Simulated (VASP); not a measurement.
# SiTe2 (P-3m1) in VASP: single point with PBEsol

Aim: the single point of SiTe2 with PBEsol.

All numbers are computed with VASP 6.6.1; they aren't measurements. Logs are shortened: lines on timing, memory, paths and dates and some standing lists are left out, and cuts for length are marked.

## Step 1: Starting point

The structure is trigonal, space group P-3m1 (No. 164). The conventional cell has a = 3.800 Å, b = 3.800 Å, c = 7.079 Å, α = 90.00°, β = 90.00°, γ = 120.00°. Te (site symmetry 3m) is surrounded by 3 Si at 2.72 Å. Around Si (site symmetry -3m) lie 6 Te at 2.72 Å.

The cell comes from a database or a generator and needn't be the stable form of this composition.

## Step 2: Single point, PBEsol, spin-orbit coupling, no magnetisation

INCAR reads:

```
ALGO = Normal ; EDIFF = 1E-7
ENCUT = 400 ; GGA = PS
GGA_COMPAT = False ; ISIF = 2
ISMEAR = 0 ; LASPH = True
LCHARG = False ; LNONCOLLINEAR = True
LORBIT = 11 ; LREAL = False
LSORBIT = True ; LWAVE = False
MAGMOM = 0 0 0 0 0 0 0 0 0 ; NBANDS = 32
NELM = 100 ; PREC = Accurate
SIGMA = 0.02
```

KPOINTS reads:

```
k-points
0
Gamma
  8 8 4
```

POSCAR reads:

```
SiTe2
1.0
    3.8004703723      0.0000000000      0.0000000000
   -1.9002351861      3.2913038887      0.0000000000
    0.0000000000      0.0000000000      7.0790864000
Te Si
2 1
Direct
    0.6666666667      0.3333333333      0.2265916000
    0.3333333333      0.6666666667      0.7734084000
    0.0000000000      0.0000000000      0.0000000000
```

Potentials or basis: VASP PAW PBE potentials, release 64 (Te, Si).

Started as:

```bash
$ cat potpaw_PBE.64/Te/POTCAR potpaw_PBE.64/Si/POTCAR > POTCAR
$ mpirun -np 1 vasp_ncl > vasp.out
```

OUTCAR:

```text
EDIFF = 1E-7
   ENCUT = 400
   GGA = PS
   ISIF = 2
   ISMEAR = 0
   LASPH = True
   LNONCOLLINEAR = True
   LORBIT = 11
   LREAL = False
   LSORBIT = True
   NELM = 100
   PREC = Accurate

 Found     35 irreducible k-points:

 Following reciprocal coordinates:
            Coordinates               Weight
  0.000000  0.000000  0.000000      1.000000
  0.125000 -0.000000  0.000000      6.000000
  0.250000 -0.000000  0.000000      6.000000
  0.375000 -0.000000  0.000000      6.000000
  0.500000 -0.000000  0.000000      3.000000
  0.125000  0.125000  0.000000      6.000000
   k-points           NKPTS =     35   k-points in BZ     NKDIM =     35   number of bands    NBANDS=     32
   number of dos      NEDOS =    301   number of ions     NIONS =      3
   total plane-waves  NPLWV =  37632
   dimension x,y,z NGX =    28 NGY =   28 NGZ =   48
   dimension x,y,z NGXF=    56 NGYF=   56 NGZF=   96
   ions per type =               2   1
   NGX,Y,Z   is equivalent  to a cutoff of  12.25, 12.25, 11.27 a.u.
   NGXF,Y,Z  is equivalent  to a cutoff of  24.50, 24.50, 22.54 a.u.
 SYSTEM =  unknown system
   PREC   = accura    normal or accurate (medium, high low for compatibility)
   ISTART =      0    job   : 0-new  1-cont  2-samecut
   ICHARG =      2    charge: 1-file 2-atom 10-const
   ISPIN  =      1    spin polarized calculation?
   LNONCOLLINEAR =      T non collinear calculations
   LSORBIT =      T    spin-orbit coupling
   LASPH  =      T    aspherical Exc in radial PAW
   ENCUT  =  400.0 eV  29.40 Ry    5.42 a.u.   6.20  6.20 11.54*2*pi/ulx,y,z
   NELM   =    100;   NELMIN=  2; NELMDL= -5     # of ELM steps
   EDIFF  = 0.1E-06   stopping-criterion for ELM
   LREAL  =      F    real-space projection
   EDIFFG = 0.1E-05   stopping-criterion for IOM
   NSW    =      0    number of steps for IOM
   IBRION =     -1    ionic relax: 0-MD 1-quasi-New 2-CG
   NFREE  =      0    steps in history (QN), initial steepest desc. (CG)
   ISIF   =      2    stress and relaxation
   ISYM   =      2    0-nonsym 1-usesym 2-fastsym
   POTIM  = 0.5000    time-step for ionic-motion
   TEBEG  =    0.0;   TEEND  =   0.0 temperature during run
   PSTRESS=    0.0 pullay stress
   NELECT =      16.0000    total number of electrons
   NUPDOWN=      -1.0000    fix difference up-down
   EMIN   =  10.00;   EMAX   =-10.00  energy-range for DOS
   EFERMI =   0.00;   METHOD = LEGACY
   ISMEAR =     0;   SIGMA  =   0.02  broadening in eV -4-tet -1-fermi 0-gaus
   EFERMI_NEDOS =   21; number of points for ismear=-14 and -15
   IALGO  =     38    algorithm
   IMIX   =      4    mixing-type and parameters
     AMIX     =   0.40;   BMIX     =  1.00
[... 236 lines left out ...]
  Total       -1.0262360     -1.0262360      0.1056603     -0.0000000      0.0000000      0.0000000
  in kB      -18.5684336    -18.5684336      1.9117878     -0.0000000      0.0000000      0.0000000
  external PRESSURE =     -11.7416931 kB  Pullay stress =       0.0000000 kB

 VOLUME and BASIS-vectors are now :
 -----------------------------------------------------------------------------
  energy-cutoff  :      400.00
  volume of cell :       88.55
      direct lattice vectors                 reciprocal lattice vectors
     3.800470372  0.000000000  0.000000000     0.263125325  0.151915477  0.000000000
    -1.900235186  3.291303889  0.000000000     0.000000000  0.303830954  0.000000000
     0.000000000  0.000000000  7.079086400     0.000000000  0.000000000  0.141261166

 POSITION                                       TOTAL-FORCE (eV/Angst)
 -----------------------------------------------------------------------------------
      1.90024      1.09710      1.60406         0.000000      0.000000      0.159507
     -0.00000      2.19420      5.47502        -0.000000      0.000000     -0.159507
      0.00000      0.00000      0.00000         0.000000      0.000000      0.000000
 -----------------------------------------------------------------------------------
    total drift:                                0.000000     -0.000000      0.000000

  FREE ENERGIE OF THE ION-ELECTRON SYSTEM (eV)
  ---------------------------------------------------
  free  energy   TOTEN  =       -12.9580144174 eV

  energy  without entropy=      -12.9577645017  energy(sigma->0) =      -12.95788946

 Spin-Orbit-Coupling matrix elements

 Ion:    1  E_soc:     -0.2259831
 l=   1
     0.0000000    -0.0366125    -0.0394482
    -0.0366125     0.0000000    -0.0366125
    -0.0394482    -0.0366125     0.0000000
 l=   2
     0.0000000    -0.0000244     0.0000000    -0.0000244    -0.0001239
    -0.0000244     0.0000000    -0.0000510     0.0000049    -0.0000244
     0.0000000    -0.0000510     0.0000000    -0.0000510     0.0000000
    -0.0000244     0.0000049    -0.0000510     0.0000000    -0.0000244
    -0.0001239    -0.0000244     0.0000000    -0.0000244     0.0000000
 l=   3
     0.0000000     0.0000000     0.0000000     0.0000000     0.0000000     0.0000000     0.0000000
     0.0000000     0.0000000     0.0000000     0.0000000     0.0000000     0.0000000     0.0000000
     0.0000000     0.0000000     0.0000000     0.0000000     0.0000000     0.0000000     0.0000000
     0.0000000     0.0000000     0.0000000     0.0000000     0.0000000     0.0000000     0.0000000
[... 29 lines left out ...]
 l=   2
     0.0000000     0.0000000     0.0000000     0.0000000     0.0000000
     0.0000000     0.0000000     0.0000000     0.0000000     0.0000000
     0.0000000     0.0000000     0.0000000     0.0000000     0.0000000
     0.0000000     0.0000000     0.0000000     0.0000000     0.0000000
     0.0000000     0.0000000     0.0000000     0.0000000     0.0000000
 l=   3
     0.0000000     0.0000000     0.0000000     0.0000000     0.0000000     0.0000000     0.0000000
     0.0000000     0.0000000     0.0000000     0.0000000     0.0000000     0.0000000     0.0000000
     0.0000000     0.0000000     0.0000000     0.0000000     0.0000000     0.0000000     0.0000000
     0.0000000     0.0000000     0.0000000     0.0000000     0.0000000     0.0000000     0.0000000
     0.0000000     0.0000000     0.0000000     0.0000000     0.0000000     0.0000000     0.0000000
     0.0000000     0.0000000     0.0000000     0.0000000     0.0000000     0.0000000     0.0000000
     0.0000000     0.0000000     0.0000000     0.0000000     0.0000000     0.0000000     0.0000000

 total charge

# of ion       s       p       d       tot
------------------------------------------
    1        1.399   1.925   0.041   3.365
    2        1.399   1.925   0.041   3.365
    3        0.772   0.725   0.000   1.497
--------------------------------------------------
tot          3.570   4.574   0.083   8.227

 magnetization (x)

# of ion       s       p       d       tot
------------------------------------------
    1        0.000   0.000   0.000   0.000
    2        0.000  -0.000   0.000  -0.000
    3        0.000   0.000   0.000   0.000
--------------------------------------------------
tot          0.000   0.000   0.000   0.000

 magnetization (y)

# of ion       s       p       d       tot
------------------------------------------
    1       -0.000   0.000   0.000   0.000
    2       -0.000   0.000   0.000   0.000
    3        0.000   0.000   0.000   0.000
--------------------------------------------------
tot         -0.000   0.000   0.000   0.000

 magnetization (z)

# of ion       s       p       d       tot
------------------------------------------
    1        0.000   0.000   0.000   0.000
    2        0.000   0.000   0.000   0.000
    3       -0.000  -0.000   0.000  -0.000
--------------------------------------------------
tot         -0.000  -0.000   0.000  -0.000
```

Run time: 2.1 min. Hardware: 1 thread of Intel Xeon Platinum 8559C (Emerald Rapids), shared host; peak memory 0.38 GiB.

These settings aren't checked as converged: the numbers below hold their error.

What came out:

```
Free energy                                           : -12.9580 eV
Pressure                                              : -1.2 GPa
Largest force                                         : 0.160 eV/Å
Valence electrons inside the program's atomic spheres : Te 3.37; Si 1.50
```

Caveat: the PAW data sets were made with another functional, which shifts forces and pressure a little; this functional lacks dispersion, which binds the layers, so the pressure and a relaxed spacing across them are unreliable.
